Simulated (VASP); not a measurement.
# TaRh3 (Pm-3m) in VASP: a series of runs

The runs below take TaRh3 through single point, relaxation of cell and atoms, with PBEsol.

Everything below comes from runs of VASP 6.6.1. Logs are shortened: lines on timing, memory, paths and dates and some standing lists are left out, and cuts for length are marked.

## Step 1: The cell of the first run

It takes space group Pm-3m (No. 221, cubic). The conventional cell has a = 3.847 Å, b = 3.847 Å, c = 3.847 Å, α = 90.00°, β = 90.00°, γ = 90.00°. Within 3.6 Å of Ta (site symmetry m-3m) lie 12 Rh at 2.72 Å. Rh (site symmetry 4/mmm) has 4 Ta at 2.72 Å and 8 Rh at 2.72 Å within 3.6 Å.

## Step 2: Single point, PBEsol

INCAR reads:

```
PREC     = Accurate       # precision mode
ENCUT    = 500            # plane-wave cutoff, eV
EDIFF    = 1E-6           # SCF threshold, eV
ISMEAR   = 0              # smearing method
SIGMA    = 0.1            # smearing width, eV
LREAL    = False          # projectors in reciprocal space
LASPH    = True           # aspherical terms in the spheres
NELM     = 120            # most SCF steps
ALGO     = Normal         # electronic algorithm
ISIF     = 2              # what is computed and relaxed
LWAVE    = False          # write WAVECAR
LCHARG   = True           # write CHGCAR
GGA      = PS             # functional
LELF     = True           # ELF
LVHAR    = True         
NBANDS   = 36             # bands
GGA_COMPAT= False
```

KPOINTS reads:

```
regular mesh
0
Gamma
  5 5 5
```

POSCAR reads:

```
TaRh3
1.0
    3.8472111496      0.0000000000      0.0000000000
    0.0000000000      3.8472111496      0.0000000000
    0.0000000000      0.0000000000      3.8472111496
Ta Rh
1 3
Direct
    0.0000000000      0.0000000000      0.0000000000
    0.0000000000      0.5000000000      0.5000000000
    0.5000000000      0.0000000000      0.5000000000
    0.5000000000      0.5000000000      0.0000000000
```

Potentials or basis: VASP PAW PBE potentials, release 64 (Ta_pv, Rh_pv).

Launch:

```console
> cat potpaw_PBE.64/Ta_pv/POTCAR potpaw_PBE.64/Rh_pv/POTCAR > POTCAR
> mpirun -np 1 vasp_std > vasp.out
```

OUTCAR:

```text
PREC = Accurate
   ENCUT = 500
   EDIFF = 1E-6
   ISMEAR = 0
   LREAL = False
   LASPH = True
   NELM = 120
   ISIF = 2
   GGA = PS

 ion  position               nearest neighbor table
   1  0.000  0.000  0.000-   2 2.72   3 2.72   4 2.72   2 2.72   3 2.72   2 2.72   4 2.72   2 2.72
                             3 2.72   4 2.72   3 2.72   4 2.72
   2  0.000  0.500  0.500-   1 2.72   3 2.72   4 2.72   1 2.72   4 2.72   1 2.72   3 2.72   1 2.72
                             3 2.72   4 2.72   4 2.72   3 2.72
   3  0.500  0.000  0.500-   1 2.72   2 2.72   4 2.72   1 2.72   4 2.72   2 2.72   4 2.72   4 2.72
                             1 2.72   2 2.72   1 2.72   2 2.72
   4  0.500  0.500  0.000-   1 2.72   2 2.72   3 2.72   2 2.72   3 2.72   1 2.72   3 2.72   3 2.72
                             1 2.72   2 2.72   2 2.72   1 2.72

  LATTYP: Found a simple cubic cell.
 ALAT       =     3.8472111496

  Lattice vectors:

 A1 = (   3.8472111496,   0.0000000000,   0.0000000000)
 A2 = (   0.0000000000,   3.8472111496,   0.0000000000)
 A3 = (   0.0000000000,   0.0000000000,   3.8472111496)

Analysis of symmetry for initial positions (statically):
=====================================================================
 Subroutine PRICEL returns:
 Original cell was already a primitive cell.

 Routine SETGRP: Setting up the symmetry group for a
 simple cubic supercell.

 Subroutine GETGRP returns: Found 48 space group operations
 (whereof 48 operations were pure point group operations)
 out of a pool of 48 trial point group operations.

The static configuration has the point symmetry O_h .

Analysis of symmetry for dynamics (positions and initial velocities):
=====================================================================
 Subroutine PRICEL returns:
 Original cell was already a primitive cell.

 Routine SETGRP: Setting up the symmetry group for a
 simple cubic supercell.

 Subroutine GETGRP returns: Found 48 space group operations
 (whereof 48 operations were pure point group operations)
 out of a pool of 48 trial point group operations.

The dynamic configuration has the point symmetry O_h .

 Subroutine INISYM returns: Found 48 space group operations
 (whereof 48 operations are pure point group operations),
 and found     1 'primitive' translations

----------------------------------------------------------------------------------------

                                     Primitive cell

  volume of cell :      56.9427

  direct lattice vectors                    reciprocal lattice vectors
     3.847211150  0.000000000  0.000000000     0.259928546  0.000000000  0.000000000
     0.000000000  3.847211150  0.000000000     0.000000000  0.259928546  0.000000000
     0.000000000  0.000000000  3.847211150     0.000000000  0.000000000  0.259928546

  length of vectors
     3.847211150  3.847211150  3.847211150     0.259928546  0.259928546  0.259928546

  position of ions in fractional coordinates (direct lattice)
     0.000000000  0.000000000  0.000000000
     0.000000000  0.500000000  0.500000000
     0.500000000  0.000000000  0.500000000
     0.500000000  0.500000000  0.000000000

  ion indices of the primitive-cell ions
   primitive index   ion index
                 1           1
                 2           2
                 3           3
                 4           4

----------------------------------------------------------------------------------------

 KPOINTS: regular mesh

Automatic generation of k-mesh.
 Grid dimensions read from file:
 generate k-points for:    5    5    5

 Generating k-lattice:

  Cartesian coordinates                     Fractional coordinates (reciprocal lattice)
     0.051985709  0.000000000  0.000000000     0.200000000  0.000000000  0.000000000
     0.000000000  0.051985709  0.000000000     0.000000000  0.200000000  0.000000000
     0.000000000  0.000000000  0.051985709     0.000000000  0.000000000  0.200000000

  Length of vectors
     0.051985709  0.051985709  0.051985709

  Shift w.r.t. Gamma in fractional coordinates (k-lattice)
     0.000000000  0.000000000  0.000000000

 Subroutine IBZKPT returns following result:
 ===========================================

 Found     10 irreducible k-points:

 Following reciprocal coordinates:
            Coordinates               Weight
  0.000000  0.000000  0.000000      1.000000
  0.200000  0.000000  0.000000      6.000000
  0.400000  0.000000  0.000000      6.000000
  0.200000  0.200000  0.000000     12.000000
  0.400000  0.200000  0.000000     24.000000
  0.400000  0.400000  0.000000     12.000000
  0.200000  0.200000  0.200000      8.000000
  0.400000  0.200000  0.200000     24.000000
  0.400000  0.400000  0.200000     24.000000
  0.400000  0.400000  0.400000      8.000000
   k-points           NKPTS =     10   k-points in BZ     NKDIM =     10   number of bands    NBANDS=     36
   number of dos      NEDOS =    301   number of ions     NIONS =      4
   total plane-waves  NPLWV =  21952
   dimension x,y,z NGX =    28 NGY =   28 NGZ =   28
   dimension x,y,z NGXF=    56 NGYF=   56 NGZF=   56
   ions per type =               1   3
   NGX,Y,Z   is equivalent  to a cutoff of  12.10, 12.10, 12.10 a.u.
   NGXF,Y,Z  is equivalent  to a cutoff of  24.20, 24.20, 24.20 a.u.
 SYSTEM =  unknown system
   PREC   = accura    normal or accurate (medium, high low for compatibility)
   ISTART =      0    job   : 0-new  1-cont  2-samecut
   ICHARG =      2    charge: 1-file 2-atom 10-const
   ISPIN  =      1    spin polarized calculation?
   LNONCOLLINEAR =      F non collinear calculations
   LSORBIT =      F    spin-orbit coupling
   LASPH  =      T    aspherical Exc in radial PAW
   ENCUT  =  500.0 eV  36.75 Ry    6.06 a.u.   7.01  7.01  7.01*2*pi/ulx,y,z
   NELM   =    120;   NELMIN=  2; NELMDL= -5     # of ELM steps
   EDIFF  = 0.1E-05   stopping-criterion for ELM
   LREAL  =      F    real-space projection
   EDIFFG = 0.1E-04   stopping-criterion for IOM
   NSW    =      0    number of steps for IOM
   IBRION =     -1    ionic relax: 0-MD 1-quasi-New 2-CG
   NFREE  =      0    steps in history (QN), initial steepest desc. (CG)
   ISIF   =      2    stress and relaxation
   ISYM   =      2    0-nonsym 1-usesym 2-fastsym
   POTIM  = 0.5000    time-step for ionic-motion
   TEBEG  =    0.0;   TEEND  =   0.0 temperature during run
   PSTRESS=    0.0 pullay stress
   NELECT =      56.0000    total number of electrons
   NUPDOWN=      -1.0000    fix difference up-down
   EMIN   =  10.00;   EMAX   =-10.00  energy-range for DOS
   EFERMI =   0.00;   METHOD = LEGACY
   ISMEAR =     0;   SIGMA  =   0.10  broadening in eV -4-tet -1-fermi 0-gaus
   EFERMI_NEDOS =   21; number of points for ismear=-14 and -15
   IALGO  =     38    algorithm
   IMIX   =      4    mixing-type and parameters
     AMIX     =   0.40;   BMIX     =  1.00
     AMIX_MAG =   1.60;   BMIX_MAG =  1.00
  volume/ion in A,a.u.               =      14.24        96.07
  Fermi-wavevector in a.u.,A,eV,Ry     =   1.628014  3.076500 36.061286  2.650430
  Thomas-Fermi vector in A             =   2.720714
   LORBIT       =      0    0 simple, 1 ext, 2 COOP (PROOUT), +10 PAW based schemes
   GGA     = PS    functional components
   LHFCALC =     F    Hartree Fock is set to
   AEXX    =    0.0000 exact exchange contribution
   IVDW    =     0    specifies the selected vdW correction
   LEPSILON=     F    determine dielectric tensor
   LRPA    =     F    only Hartree local field effects (RPA)
 non-spin polarized calculation
 Gauss-broadening in eV      SIGMA  =   0.10
  energy-cutoff  :      500.00
  volume of cell :       56.94
 maximum number of plane-waves:      1462
   NGX = 15   NGY = 15   NGZ = 15

 number of electron      56.0000026 magnetization

 Free energy of the ion-electron system (eV)
  ---------------------------------------------------
  ext. energy  EPLUGINS =         0.00000000
  ---------------------------------------------------
  free energy    TOTEN  =       -39.41690667 eV

  energy without entropy =      -39.39494677  energy(sigma->0) =      -39.40592672

 E-fermi :  10.5171     XC(G=0): -14.0130

 val. band max:       10.4395921579   @ k =   0.4000   0.4000   0.4000
 cond. band min:      10.5231124575   @ k =   0.4000   0.4000   0.2000
 fundamental gap:      0.0835202996
 Fermi energy:        10.5170686093

 k-point     1 :       0.0000    0.0000    0.0000
  band No.  band energies     occupation
      1     -36.1948      2.00000
      2     -36.1948      2.00000
      3     -36.1948      2.00000
      4     -35.9512      2.00000
      5     -35.9512      2.00000
      6     -35.9512      2.00000
[... 28 lines left out ...]
     35      15.0833      0.00000
     36      15.0833      0.00000

 k-point     2 :       0.2000    0.0000    0.0000
  band No.  band energies     occupation
      1     -36.1701      2.00000
      2     -36.1701      2.00000
      3     -36.1555      2.00000
      4     -35.9593      2.00000
      5     -35.9593      2.00000
      6     -35.9537      2.00000
[... 28 lines left out ...]
     35      16.8204      0.00000
     36      16.8204      0.00000

 k-point     3 :       0.4000    0.0000    0.0000
  band No.  band energies     occupation
      1     -36.1171      2.00000
      2     -36.1171      2.00000
      3     -36.0605      2.00000
      4     -35.9848      2.00000
      5     -35.9848      2.00000
      6     -35.9578      2.00000
[... 28 lines left out ...]
     35      19.4502      0.00000
     36      19.4502      0.00000

 k-point     4 :       0.2000    0.2000    0.0000
  band No.  band energies     occupation
      1     -36.1779      2.00000
      2     -36.1450      2.00000
      3     -36.1025      2.00000
      4     -36.0010      2.00000
      5     -35.9644      2.00000
      6     -35.9186      2.00000
[... 28 lines left out ...]
     35      16.1268      0.00000
     36      18.3336      0.00000

 k-point     5 :       0.4000    0.2000    0.0000
  band No.  band energies     occupation
      1     -36.1392      2.00000
      2     -36.0903      2.00000
      3     -36.0737      2.00000
      4     -36.0163      2.00000
      5     -35.9840      2.00000
      6     -35.9166      2.00000
[... 28 lines left out ...]
     35      17.4429      0.00000
     36      18.9118      0.00000

 k-point     6 :       0.4000    0.4000    0.0000
  band No.  band energies     occupation
      1     -36.1724      2.00000
      2     -36.0899      2.00000
      3     -36.0283      2.00000
      4     -36.0098      2.00000
      5     -35.9856      2.00000
      6     -35.9743      2.00000
[... 28 lines left out ...]
     35      15.9155      0.00000
     36      17.2477      0.00000

 k-point     7 :       0.2000    0.2000    0.2000
  band No.  band energies     occupation
      1     -36.1999      2.00000
      2     -36.1015      2.00000
      3     -36.1015      2.00000
      4     -35.9776      2.00000
      5     -35.9776      2.00000
      6     -35.9067      2.00000
[... 28 lines left out ...]
     35      16.2109      0.00000
     36      16.8634      0.00000

 k-point     8 :       0.4000    0.2000    0.2000
  band No.  band energies     occupation
      1     -36.1768      2.00000
      2     -36.1031      2.00000
      3     -36.1015      2.00000
      4     -35.9960      2.00000
      5     -35.9886      2.00000
      6     -35.9070      2.00000
[... 28 lines left out ...]
     35      17.7104      0.00000
     36      17.9112      0.00000

 k-point     9 :       0.4000    0.4000    0.2000
  band No.  band energies     occupation
      1     -36.1898      2.00000
      2     -36.1631      2.00000
      3     -36.1087      2.00000
      4     -36.0841      2.00000
      5     -35.9079      2.00000
      6     -35.8875      2.00000
[... 28 lines left out ...]
     35      15.8132      0.00000
     36      16.5609      0.00000

 k-point    10 :       0.4000    0.4000    0.4000
  band No.  band energies     occupation
      1     -36.2443      2.00000
      2     -36.1776      2.00000
      3     -36.1776      2.00000
      4     -36.1733      2.00000
      5     -35.8218      2.00000
      6     -35.8218      2.00000
[... 28 lines left out ...]
     35      14.7414      0.00000
     36      14.7414      0.00000

------------------------ aborting loop because EDIFF is reached ----------------------------------------

  FORCE on cell =-STRESS in cart. coord.  units (eV):
  Direction    XX          YY          ZZ          XY          YZ          ZX
  --------------------------------------------------------------------------------------
  -------------------------------------------------------------------------------------
  Total        0.0644544      0.0644544      0.0644544     -0.0000000      0.0000000      0.0000000
  in kB        1.8135300      1.8135300      1.8135300     -0.0000000      0.0000000      0.0000000
  external PRESSURE =       1.8135300 kB  Pullay stress =       0.0000000 kB

 VOLUME and BASIS-vectors are now :
 -----------------------------------------------------------------------------
  energy-cutoff  :      500.00
  volume of cell :       56.94
      direct lattice vectors                 reciprocal lattice vectors
     3.847211150  0.000000000  0.000000000     0.259928546  0.000000000  0.000000000
     0.000000000  3.847211150  0.000000000     0.000000000  0.259928546  0.000000000
     0.000000000  0.000000000  3.847211150     0.000000000  0.000000000  0.259928546

 POSITION                                       TOTAL-FORCE (eV/Angst)
 -----------------------------------------------------------------------------------
      0.00000      0.00000      0.00000         0.000000      0.000000      0.000000
      0.00000      1.92361      1.92361         0.000000      0.000000      0.000000
      1.92361      0.00000      1.92361         0.000000      0.000000      0.000000
      1.92361      1.92361      0.00000         0.000000      0.000000      0.000000
 -----------------------------------------------------------------------------------
    total drift:                                0.000000      0.000000      0.000000

  FREE ENERGIE OF THE ION-ELECTRON SYSTEM (eV)
  ---------------------------------------------------
  free  energy   TOTEN  =       -39.4169066703 eV

  energy  without entropy=      -39.3949467676  energy(sigma->0) =      -39.40592672
```

Wall time 8.7 s (1 thread of AMD EPYC 9R45 (Zen 5), shared host); peak memory 0.13 GiB.

Results:

```yaml
Free_energy: -39.4169 eV
Pressure: 0.2 GPa
Band_gap_on_the_k_mesh: zero (bands 28 and 29 overlap by 1.70 eV)
```

Caveat: the PAW data sets were made with another functional, which shifts forces and pressure a little; spin-orbit coupling is left out, which moves the levels of the heavy elements.

## Step 3: Relaxation of cell and atoms, PBEsol

This run uses another cell than the first one, of 14.38 Å³/atom.

INCAR reads:

```
SYSTEM = TaRh3
PREC = Accurate
ENCUT = 500
EDIFF = 1E-7
ISMEAR = 0
SIGMA = 0.1
LREAL = .FALSE.
LASPH = .TRUE.
NELM = 120
ALGO = Normal
ISIF = 3
LWAVE = .FALSE.
LCHARG = .FALSE.
GGA = PS
IBRION = 2
NSW = 50
EDIFFG = -0.03
GGA_COMPAT = .FALSE.
NELMIN = 4
```

KPOINTS reads:

```
regular mesh
0
G
  5 5 5
  0 0 0
```

POSCAR reads:

```
TaRh3
1.0
    3.8600000000      0.0000000000      0.0000000000
    0.0000000000      3.8600000000      0.0000000000
    0.0000000000      0.0000000000      3.8600000000
Ta Rh
1 3
Direct
    0.0000000000      0.0000000000      0.0000000000
    0.0000000000      0.5000000000      0.5000000000
    0.5000000000      0.0000000000      0.5000000000
    0.5000000000      0.5000000000      0.0000000000
```

Potentials or basis: VASP PAW PBE potentials, release 64 (Ta_pv, Rh_pv).

Launch:

```console
> cat potpaw_PBE.64/Ta_pv/POTCAR potpaw_PBE.64/Rh_pv/POTCAR > POTCAR
> mpirun -np 1 vasp_std > vasp.out
```

It took 22 s on 1 thread of AMD EPYC 9R45 (Zen 5), shared host; peak memory 0.14 GiB.

The run converged. Its results:

```yaml
Free_energy: -39.4172 eV
Relaxed_volume: 14.25 Å³/atom
Relaxed_cell: a = 3.848 Å, b = 3.848 Å, c = 3.848 Å, α = 90.00°, β = 90.00°, γ = 90.00°
Space_group_after_relaxing_to_0.1_Å: Pm-3m (No. 221)
Energy_gained_by_relaxing: 1.1 meV/atom
Ionic_steps: 3
Pressure_after_relaxing: 0.0 GPa
Band_gap_on_the_k_mesh: zero (bands 28 and 29 overlap by 1.70 eV)
```

Step by step:
```tsv
step	energy change (eV)	largest force (eV/Å)	pressure (GPa)	volume (Å³)
1	0.0000	0.0000	-2.68	57.51
2	0.0307	0.0000	8.01	55.53
3	-0.0045	0.0000	-0.02	56.98
```

Final structure:
```
Ta Rh
1.0
     3.84809    0.00000    0.00000
     0.00000    3.84809    0.00000
     0.00000    0.00000    3.84809
Ta Rh
1 3
Direct
  0.00000 0.00000 0.00000
  0.00000 0.50000 0.50000
  0.50000 0.00000 0.50000
  0.50000 0.50000 0.00000
```

Levels at points of the mesh, in eV from the Fermi level:
| k point | band 24 | band 25 | band 26 | band 27 | band 28 | band 29 | band 30 | band 31 | band 32 | band 33 |
| --- | --- | --- | --- | --- | --- | --- | --- | --- | --- | --- |
| (0.00, 0.00, 0.00) | -0.56 | 0.45 | 0.97 | 0.97 | 0.97 | 3.17 | 3.17 | 3.30 | 3.30 | 3.30 |

Caveat: the PAW data sets were made with another functional, which shifts forces and pressure a little; spin-orbit coupling is left out, which moves the levels of the heavy elements.
